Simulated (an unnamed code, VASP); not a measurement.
# HfO2: VASP beside the unnamed code

One calculation is typed for both programs; each brings its own data sets. How far apart do they land? The structure shown is the end of the unnamed-code relaxation below.

Method: plane waves, with VASP 6.6.1 beside it; PBEsol, in the unnamed code.

## 1. Set-up

The structure is tetragonal, space group I4/mmm (No. 139). Conventional cell: a = 3.710 Å, b = 3.710 Å, c = 4.979 Å, α = 90.00°, β = 90.00°, γ = 90.00°. Nearest to O lie 4 Hf at 2.23 Å. Hf has 8 O at 2.23 Å nearest. Farther neighbours and most contacts between anions are not listed.

## 2. The unnamed code: relaxation, PBEsol

The unnamed code runs on its PAW soft_1 files.

This run makes the geometry at which the two programs are then compared.

Input file input.yaml:

```yaml
crystal:
  lattice:
    - [0.0, 2.6231446312, 2.4966299038]
    - [2.6231446312, 0.0, 2.4966299038]
    - [2.6231446312, 2.6231446312, 0.0]
  atoms:
    - { symbol: O, position: [0.25, 0.25, 0.25] }
    - { symbol: O, position: [0.75, 0.75, 0.75] }
    - { symbol: Hf, position: [0.0, 0.0, 0.0] }
  conventional_axes: [[-1, 1, 1], [1, -1, 1], [1, 1, -1]]
kpoints:
  mp_grid: { grid: [8, 8, 8] }
hamiltonian:
  xc: pbesol
  pseudopotentials: { kind: paw, paw: { folder: soft_1 }, xc_functional: pbe }
scf:
  occupations: { method: fixed }
output:
  forces: true
  stress: true
  eigenvalues: true
relax:
  adjacent_minimum: "off"
  f_tol: 0.001
  max_steps: 60
  cell: { stress_tol: 0.01, fix: [a, b, gamma] }
```

Run with:

```console
dft run input.yaml --threads 4 --pin off --max-ram 10240MiB --backend cpu --events-out ev --progress --plain --runs-dir out
```

Numbers of over 12 decimals in the logs are rounded to 6 here.

What it wrote:

```text
Engine: dft, x86_64-unknown-linux-gnu
Pseudopotentials: kind: paw
Pseudopotential: O, paw, valence charge 6, recommended cutoff 420 eV (normal), soft_1/O.paw
Pseudopotential: Hf, paw, valence charge 26, recommended cutoff 420 eV (normal), soft_1/Hf.paw
Functional definition: PBEsol
  exchange = pbesol_x
  correlation = pbesol_c
Crystal: 3 atoms, lattice volume = 34.358 Å³
Basis set: ecut = 420 eV, 661 PW (Γ), exchange–correlation on 50×50×50 points (8 copies of the dense FFT grid, shifted against one another)
Bands: 23, of which v1, the nominal top of the filled ones, is band 19 counted from 1 (18 counted from 0)
Symmetry: 16 space group operations
Space group: I4/mmm (ITA 139), of the structure as read, at distance tolerance 3.3e-5 Å
k-points: 59 of 512
Non-local potential: O, projectors of the file, l = 0: 2, l = 1: 2, l = 2: 1
Non-local potential: Hf, projectors of the file, l = 0: 3, l = 1: 2, l = 2: 2, l = 3: 3
PAW form: soft (Blöchl's): semilocal exchange-correlation on the pseudo side does not see the compensation charge
PAW frozen core: O, regenerated for the run's functional, and the local potential with it (the file was generated under x = pbe(κ = 0.804, μ = 0.219515), c = pbe(β = 0.066725))
PAW frozen core: Hf, regenerated for the run's functional, and the local potential with it (the file was generated under x = pbe(κ = 0.804, μ = 0.219515), c = pbe(β = 0.066725))
PAW one-centre angular grid: O, 110 points (default); XC on 64 Gauss nodes
PAW one-centre angular grid: Hf, 590 points (default); XC on 64 Gauss nodes
Initial density: superposition of atomic densities (chi_scale 0.1, normalization cell, long waves kept (reshape's long-wave potential 0.00 eV rms))
Initial wavefunctions: pseudopotential atomic-orbital guess
Functional: x = pbesol(κ = 0.804, μ = 0.123457), c = pbesol(β = 0.046)
SCF iter   1: F=—  HF=-16726.236188 eV  |F-HF|=—  |Δ(HF+E_count)|=         —  Δρ=9.10e-2  dr2=2.03e0  ethr=3.10e-3  ⟨swp⟩=4.0  Hψ=4446  notcnv=0  defer=115
preconditioner: auto → none  [insulator: Δε(μ)=2.180 eV  Ē_g=18.900 eV  n_scr=14 (ndim 8)  ℏωp=38.0 eV  f_vac=0.006  ε∞_Penn≈5.0]
SCF iter   2: F=—  HF=-16725.800254 eV  |F-HF|=—  |Δ(HF+E_count)|=   4.36e-1  Δρ=4.34e-2  dr2=6.22e-1  ethr=3.10e-3  ⟨swp⟩=2.1  Hψ=3189  notcnv=0  defer=92
SCF iter   3: F=—  HF=-16725.662597 eV  |F-HF|=—  |Δ(HF+E_count)|=   1.38e-1  Δρ=2.59e-2  dr2=1.11e-1  ethr=1.64e-3  ⟨swp⟩=2.0  Hψ=2347  notcnv=0  defer=118
SCF iter   4: F=—  HF=-16725.656536 eV  |F-HF|=—  |Δ(HF+E_count)|=   6.06e-3  Δρ=9.80e-3  dr2=1.54e-2  ethr=2.91e-4  ⟨swp⟩=2.0  Hψ=1922  notcnv=0  defer=118
SCF iter   5: F=—  HF=-16725.658676 eV  |F-HF|=—  |Δ(HF+E_count)|=   2.14e-3  Δρ=3.17e-3  dr2=1.31e-3  ethr=4.06e-5  ⟨swp⟩=2.0  Hψ=2596  notcnv=0  defer=118
SCF iter   6: F=—  HF=-16725.658789 eV  |F-HF|=—  |Δ(HF+E_count)|=   1.13e-4  Δρ=4.97e-4  dr2=2.99e-5  ethr=3.45e-6  ⟨swp⟩=2.0  Hψ=2243  notcnv=0  defer=118
SCF iter   7: F=—  HF=-16725.658832 eV  |F-HF|=—  |Δ(HF+E_count)|=   4.34e-5  Δρ=4.74e-5  dr2=4.08e-7  ethr=7.87e-8  ⟨swp⟩=2.3  Hψ=2106  notcnv=0  defer=2
SCF iter   8: F=-16725.658832 eV  HF=-16725.658832 eV  |F-HF|=5.24e-10  |Δ(HF+E_count)|=   1.76e-8  Δρ=5.36e-6  dr2=5.71e-9  ethr=2.63e-10  ⟨swp⟩=7.3  Hψ=7043  notcnv=0
SCF 1 converged in 8 iterations: F = -16725.658832 eV  dr2 = 5.71e-9
  greatest PAW one-centre occupation: 0.999 electrons in one spin orbital (limit 2), on the Hf atom at site 2 (counted from 0), in its partial waves of l = 3
relax step   1: F+E_penalty+E_count = -16725.65883230 eV  Δ(F+E_penalty+E_count) = +0.000e0 eV  max|allowed force component| = 4.337e-19 eV/Å  Δτ_max = 0.0000 Å  P = -15.527 GPa  Ω = 34.358 Å³  fix = [a, b, gamma]  reactions: a -22.552, b -22.552 GPa  (8 SCF iters, dr2 threshold 1.00e-7 eV, accepted)
[...]
relax step   4: F+E_penalty+E_count = -16725.65963474 eV  Δ(F+E_penalty+E_count) = -2.703e-6 eV  max|allowed force component| = 5.782e-19 eV/Å  Δτ_max = 0.0000 Å  P = -14.931 GPa  Ω = 34.260 Å³  energy of the carried Pulay correction = +3.489e-4 eV  fix = [a, b, gamma]  reactions: a -22.398, b -22.398 GPa  (5 SCF iters, dr2 threshold 3.18e-10 eV, accepted)
[...]
relax step   5: F+E_penalty+E_count = -16725.65929750 eV  Δ(F+E_penalty+E_count) = +3.372e-4 eV  max|allowed force component| = 2.458e-18 eV/Å  Δτ_max = 0.0000 Å  P = -14.949 GPa  Ω = 34.260 Å³  fix = [a, b, gamma]  reactions: a -22.408, b -22.408 GPa  stress off target by 3.11e-2 GPa on what of the cell is left free  SCF on the basis re-selected at this cell (its energy is not comparable with the rows above)  (7 SCF iters)
[...]
relax step   6: F+E_penalty+E_count = -16725.65930392 eV  Δ(F+E_penalty+E_count) = -6.419e-6 eV  max|allowed force component| = 8.674e-19 eV/Å  Δτ_max = 0.0000 Å  P = -14.938 GPa  Ω = 34.258 Å³  energy of the carried Pulay correction = +6.224e-6 eV  fix = [a, b, gamma]  reactions: a -22.405, b -22.405 GPa  (2 SCF iters, dr2 threshold 2.42e-9 eV, accepted)
[...]
relax step   7: F+E_penalty+E_count = -16725.65929577 eV  Δ(F+E_penalty+E_count) = +8.146e-6 eV  max|allowed force component| = 5.782e-19 eV/Å  Δτ_max = 0.0000 Å  P = -14.938 GPa  Ω = 34.258 Å³  fix = [a, b, gamma]  reactions: a -22.405, b -22.405 GPa  stress off target by 5.30e-3 GPa on what of the cell is left free  SCF on the basis re-selected at this cell (its energy is not comparable with the rows above)  (6 SCF iters)
basis re-selected at this cell: Δ(F+E_penalty+E_count) = +8.146e-6 eV, ΔP = -0.000 GPa vs the last step (what re-selecting the basis moved, of the pressure what is left beyond the Pulay correction that the steps carried, after the strain that the cell walked since its last selection, with what the two solves' SCF thresholds leave and, on support functions, any second-order correction that the steps lacked; it is no m [...]
SCF converged after 6 iterations
Free energy (F): -16725.659296 eV
Harris-Foulkes:  -16725.659296 eV  (|F-HF|=0.00e0)
Internal energy: -16725.659296 eV  (E = F + TS)
E sigma→0 (E₀):  -16725.659296 eV
Fermi energy:    14.125418 eV
--- Per-component energies (eV) ---
  E_band       = -36.626832
  E_kinetic    = 736.658909
  E_local      = -7123.232963  (includes V_loc(G=0)·N_el)
  E_nonlocal   = 175.216307
  E_hartree    = 3378.672358
  E_xc         = -404.321308
  E_vxc        = -434.012624  (∫ρ·V_xc dr)
  E_paw        = -7890.812532  (= ΣΔE_a)
  E_vpaw       = -148.602976  (= ΣTr[D̂ρ^β])
  E_aug_tail   = 0.001824  (compensation charges beyond the density's cutoff)
  E_ewald      = -5599.163522
  E_core_change = 1.321632  (= ΣΔE_core)
  E_smearing   = -0.000000  (= −TS)
  E_closure    = 0.000000  (closes the sum)
  Σ components = -16725.659296   (vs F -16725.659296, Δ=0.00e0)
--- Forces (eV/Å), atoms counted from 1 ---
  atom   1  O     -0.00000000     0.00000000     0.00000000
  atom   2  O     -0.00000000     0.00000000     0.00000000
  atom   3  Hf     0.00000000    -0.00000000    -0.00000000
  max |Σ_I F_I| component: 1.73e-18 eV/Å
--- Stress (GPa, compression-positive) ---
      -22.404992      -0.000000      -0.000000
       -0.000000     -22.404992       0.000000
       -0.000000       0.000000      -0.005295
  P = ⅓ Tr σ = -14.9384 GPa (-149.384 kbar)
--- Band table (eV; the first three rows and the last of 59) ---
  k-point 0: bands = [... 15 lower, 8.6442, 12.9276, 12.9276, 13.6144, 17.1439, 17.4777, 19.1222, 23.4917]
  k-point 1: bands = [... 15 lower, 9.0167, 12.5250, 12.6687, 13.2580, 17.4505, 17.7494, 19.6931, 22.8642]
  k-point 2: bands = [... 15 lower, 9.9239, 11.7032, 12.2131, 12.6132, 17.9655, 18.0900, 20.3367, 22.3402]
  k-point 58: bands = [... 15 lower, 10.3008, 12.1035, 12.1035, 14.1254, 17.2401, 18.9197, 20.3558, 21.6217]
--- Relaxed structure (5 steps of the walk, 5 accepted, 2 SCFs on fresh bases) ---
  F+E_penalty+E_count = -16725.65929577 eV   max|allowed force component| = 5.782e-19 eV/Å   (the final SCF, on the basis selected at the relaxed cell)
  cell:  # Å, volume = 34.2581 Å³
    - [0.0, 2.6231446312, 2.489366]
    - [2.6231446312, 0, 2.489366]
    - [2.6231446312, 2.6231446312, 0]
  atoms:
    - { symbol: O, position: [0.25, 0.25, 0.25] }
    - { symbol: O, position: [0.75, 0.75, 0.75] }
    - { symbol: Hf, position: [0, 0, 0] }
```

Elapsed: 3.2 s, on 4 threads of Intel Xeon Platinum 8559C (Emerald Rapids), shared host; peak memory 0.42 GiB.

## 3. VASP: single point, PBEsol, pair 1

The same cell, functional and mesh now go to VASP, with its own data sets.

Lines of VASP's logs that name or quote its potential files are left out.

Input file INCAR:

```
SYSTEM = HfO2
PREC = Accurate
ENCUT = 600
EDIFF = 1E-06
NELM = 120
ISMEAR = 0
SIGMA = 0.01
LREAL = .FALSE.
ALGO = Normal
GGA = PS
NBANDS = 17
LASPH = .TRUE.
LORBIT = 11
LWAVE = .FALSE.
LCHARG = .FALSE.
ISIF = 2
GGA_COMPAT = .FALSE.
EFERMI = MIDGAP
KPAR = 2
```

Input file POSCAR:

```
HfO2
1.0
    0.0000000000      2.6231446312      2.4893661322
    2.6231446312      0.0000000000      2.4893661322
    2.6231446312      2.6231446312      0.0000000000
O Hf
2 1
Direct
    0.2500000000      0.2500000000      0.2500000000
    0.7500000000      0.7500000000      0.7500000000
    0.0000000000      0.0000000000      0.0000000000
```

Input file KPOINTS:

```
Automatic mesh
0
Gamma
8 8 8
0 0 0
```

PAW data sets: O and Hf_pv (PBE family, release 64).

Run with:

```console
mpirun -np 2 vasp_std
```

What it wrote:

```text
[banner, memory and clock lines left out]
running    2 mpi-ranks, on    1 nodes
 distrk:  each k-point on    1 cores,    2 groups
 distr:  one band on    1 cores,    1 groups

 POSCAR found type information on POSCAR O Hf
 POSCAR found :  2 types and       3 ions
|                                                                             |
|               ----> ADVICE to this user running VASP <----                  |
|                                                                             |
|     You enforced a specific xc type in the INCAR file but a different       |
|     [... a line on the potential file left out ...]
|     I HOPE YOU KNOW WHAT YOU ARE DOING!                                     |
|                                                                             |

 LDA part: xc-table for (Slater+PW92), standard interpolation
 POSCAR, INCAR and KPOINTS ok, starting setup
 FFT: planning ... GRIDC
 FFT: planning ... GRID_SOFT
 FFT: planning ... GRID
 WAVECAR not read
 entering main loop
       N       E                     dE             d eps       ncg     rms          rms(c)
DAV:   1     0.100752165669E+03    0.10075E+03   -0.13772E+04  2006   0.142E+03
DAV:   2    -0.323698667243E+02   -0.13312E+03   -0.12969E+03  2628   0.313E+02
DAV:   3    -0.367558906697E+02   -0.43860E+01   -0.43764E+01  2385   0.510E+01
DAV:   4    -0.367818377700E+02   -0.25947E-01   -0.25940E-01  2613   0.435E+00
DAV:   5    -0.367820070641E+02   -0.16929E-03   -0.16928E-03  2437   0.328E-01    0.440E+01
DAV:   6    -0.316191349655E+02    0.51629E+01   -0.21811E+01  2083   0.319E+01    0.392E+01
DAV:   7    -0.314634981740E+02    0.15564E+00   -0.77815E-01  2236   0.736E+00    0.276E+01
DAV:   8    -0.314244162776E+02    0.39082E-01   -0.36546E-01  2027   0.552E+00    0.845E+00
DAV:   9    -0.313991223895E+02    0.25294E-01   -0.70149E-02  2055   0.234E+00    0.250E+00
DAV:  10    -0.313991573389E+02   -0.34949E-04   -0.33865E-03  2394   0.445E-01    0.169E-01
DAV:  11    -0.313991358462E+02    0.21493E-04   -0.17721E-04  2239   0.105E-01    0.180E-01
DAV:  12    -0.313991422094E+02   -0.63632E-05   -0.31746E-05  2340   0.403E-02    0.368E-02
DAV:  13    -0.313991426743E+02   -0.46489E-06   -0.83167E-07  1786   0.779E-03
   1 F= -.31399143E+02 E0= -.31399143E+02  d E =0.000000E+00
```

Hardware: 2 MPI ranks of Intel Xeon Platinum 8259CL at 2.50GHz (Skylake/Cascade Lake), shared host.

OUTCAR, selected parts (step 3):

```text
ion  position               nearest neighbor table
   1  0.250  0.250  0.250-   3 2.23   3 2.23   3 2.23   3 2.23
   2  0.750  0.750  0.750-   3 2.23   3 2.23   3 2.23   3 2.23
   3  0.000  0.000  0.000-   2 2.23   2 2.23   2 2.23   1 2.23   1 2.23   1 2.23   2 2.23   1 2.23

  LATTYP: Found a body centered tetragonal cell.
 ALAT       =     3.7096867135
 C/A-ratio  =     1.3420896827

 Subroutine GETGRP returns: Found 16 space group operations
 (whereof 16 operations were pure point group operations)

The static configuration has the point symmetry D_4h.

 Found     59 irreducible k-points:

   k-points           NKPTS =     59   k-points in BZ     NKDIM =     59   number of bands    NBANDS=     17

   dimension x,y,z NGX =    30 NGY =   30 NGZ =   30
   dimension x,y,z NGXF=    60 NGYF=   60 NGZF=   60

   ENCUT  =  600.0 eV  44.10 Ry    6.64 a.u.   7.22  7.22  7.41*2*pi/ulx,y,z

   NELECT =      22.0000    total number of electrons

 k-points in reciprocal lattice and weights: Automatic mesh
   0.00000000  0.00000000  0.00000000       0.002
   0.12500000  0.00000000  0.00000000       0.016
   0.25000000  0.00000000  0.00000000       0.016
   0.37500000  0.00000000  0.00000000       0.016
   0.50000000  0.00000000  0.00000000       0.008
   0.12500000  0.12500000  0.00000000       0.004
   0.25000000  0.12500000  0.00000000       0.016
   0.37500000  0.12500000  0.00000000       0.016
   0.50000000  0.12500000  0.00000000       0.016
[...]
-0.37500000  0.12500000  0.50000000       0.008
  -0.25000000  0.25000000  0.50000000       0.004

 average (electrostatic) potential at core
       1 -69.9530       2 -69.9530       3 -37.8459

 E-fermi :   5.6098

 k-point     1 :       0.0000    0.0000    0.0000
  band No.  band energies     occupation
    ...
      7      -1.3399      2.00000
      8      -1.3399      2.00000
      9       2.9074      2.00000
     10       2.9074      2.00000
     11       3.6026      2.00000
     12       7.1108      0.00000
     13       7.4462      0.00000
     14       9.1324      0.00000
     15      13.4535      0.00000
     16      13.4535      0.00000
    ...

 k-point     2 :       0.1250    0.0000    0.0000
  band No.  band energies     occupation
    ...
      7      -1.2083      2.00000
      8      -0.9794      2.00000
      9       2.5078      2.00000
     10       2.6512      2.00000
     11       3.2470      2.00000
     12       7.4183      0.00000
     13       7.7174      0.00000
     14       9.7080      0.00000
     15      12.8261      0.00000
     16      13.2242      0.00000
    ...

 k-point     3 :       0.2500    0.0000    0.0000
  band No.  band energies     occupation
    ...
      7      -0.8490      2.00000
      8      -0.0917      2.00000
      9       1.6960      2.00000
     10       2.1997      2.00000
     11       2.6030      2.00000
     12       7.9350      0.00000
     13       8.0582      0.00000
     14      10.3380      0.00000
     15      12.3194      0.00000
     16      12.7953      0.00000
    ...

  Total       -5.5492744     -5.5492744     -0.6780699      0.0000000      0.0000000     -0.0000000
  in kB     -259.5275938   -259.5275938    -31.7118647      0.0000000      0.0000000     -0.0000000
  external PRESSURE =    -183.5890174 kB  Pullay stress =       0.0000000 kB

  energy-cutoff  :      600.00
  volume of cell :       34.26
      direct lattice vectors                 reciprocal lattice vectors
     0.000000000  2.623144631  2.489366132    -0.190610916  0.190610916  0.200854343
     2.623144631  0.000000000  2.489366132     0.190610916 -0.190610916  0.200854343
     2.623144631  2.623144631  0.000000000     0.190610916  0.190610916 -0.200854343

 POSITION                                       TOTAL-FORCE (eV/Angst)
 -----------------------------------------------------------------------------------
      1.31157      1.31157      1.24468        -0.000000     -0.000000      0.000000
      3.93472      3.93472      3.73405         0.000000      0.000000     -0.000000
      0.00000      0.00000      0.00000         0.000000     -0.000000      0.000000
 -----------------------------------------------------------------------------------
    total drift:                                0.000000     -0.000000      0.000000

  FREE ENERGIE OF THE ION-ELECTRON SYSTEM (eV)
  ---------------------------------------------------
  free  energy   TOTEN  =       -31.3991426743 eV

  energy  without entropy=      -31.3991426743  energy(sigma->0) =      -31.39914267

 total charge
# of ion       s       p       d       tot
------------------------------------------
    1        1.550   3.501   0.000   5.051
    2        1.550   3.501   0.000   5.051
    3        0.282   6.521   1.301   8.105
--------------------------------------------------
tot          3.383  13.523   1.301  18.206

[... 3 further parts left out ...]
```

Harder data sets than Hf_pv exist (the GW ones), and pressures, volumes and forces can shift noticeably with them.

## 4. Side by side

Known differences besides the potentials themselves: fixed occupations in the unnamed code, narrow Gaussian smearing in VASP; the data sets hold 38 valence electrons in the unnamed code (on its PAW soft_1 files) and 22 in VASP; the cutoff is 420 eV in the unnamed code and 600 eV in VASP; the unnamed code makes its cores anew for this functional, VASP keeps those of its PBE data sets; the unnamed code's pressure holds a Pulay correction, VASP's none. Total energies have different zeros and are not compared.

Both answers:

```csv
quantity,unnamed code,VASP,difference
pressure (GPa),-14.94,-18.36,+3.42
gap on the k mesh (eV),3.018,3.002,+0.016
```

A gap on the mesh is an upper bound, since the band edges may lie between its points; neither run holds spin-orbit coupling, which can move the band edges of a compound of Hf.

## 5. The unnamed code: relaxation, PBEsol

This run makes the geometry at which the two programs are then compared. The cell compared in this pair holds 32.60 Å³, against 34.26 Å³ for the pair before.

The structure compared here is the end of the unnamed-code relaxation.

input.yaml, the sections that differ from step 2:

```yaml
crystal:
  lattice:
    - [-0.0537285982, 2.518970944, 2.518970944]
    - [2.518970944, -0.0537285982, 2.518970944]
    - [2.518970944, 2.518970944, -0.0537285982]
  atoms:
    - { symbol: O, position: [0.2512030206, 0.2512030206, 0.2512030206] }
    - { symbol: O, position: [0.7487969794, 0.7487969794, 0.7487969794] }
    - { symbol: Hf, position: [0.0, 0.0, 0.0] }
  conventional_axes: [[-1, 1, 0], [0, -1, 1], [1, 1, 1]]
# kpoints, hamiltonian, scf, output, relax: as in step 2
```

Run with:

```console
dft run input.yaml --threads 4 --pin off --max-ram 10240MiB --backend cpu --events-out ev --progress --plain --runs-dir out
```

What it wrote:

```text
[...]
Crystal: 3 atoms, lattice volume = 32.989 Å³
Basis set: ecut = 420 eV, 633 PW (Γ), exchange–correlation on 48×48×48 points (8 copies of the dense FFT grid, shifted against one another)
Bands: 23, of which v1, the nominal top of the filled ones, is band 19 counted from 1 (18 counted from 0)
Symmetry: 12 space group operations
[...]
k-points: 65 of 512
[...]
--- Relaxed structure (5 steps of the walk, 5 accepted, 2 SCFs on fresh bases) ---
[...]
cell:  # Å, volume = 32.6048 Å³
    - [-0.073101, 2.499598, 2.499598]
    - [2.499598, -0.073101, 2.499598]
    - [2.499598, 2.499598, -0.073101]
  atoms:
    - { symbol: O, position: [0.252473, 0.252473, 0.252473] }
    - { symbol: O, position: [0.747527, 0.747527, 0.747527] }
    - { symbol: Hf, position: [0, 1.4202744032803516e-19, 0] }
[key lines of the parts left out:]
SCF converged after 7 iterations
Free energy (F): -16725.826784 eV
Fermi energy:    14.654595 eV
P = ⅓ Tr σ = -3.9099 GPa (-39.099 kbar)
```

It took 3.6 s on 4 threads of Intel Xeon Platinum 8559C (Emerald Rapids), shared host; peak memory 0.43 GiB.

(Part 1 of 2 ends here.)

[Lines on the potential files, build, host, timing and source positions are cut from VASP's logs without a mark.]

[Logs are printed without paths, hosts, clocks, repeated set-up lines and the standing remarks that a program may print on its own settings, such as how far it seeks lower states.]

[Hosts, paths, dates, database ids (printed as entryN), source tags and the programs' standing remarks are cut or masked in the printed files.]

[VASP runs that did not converge can be left out without a line of their own.]
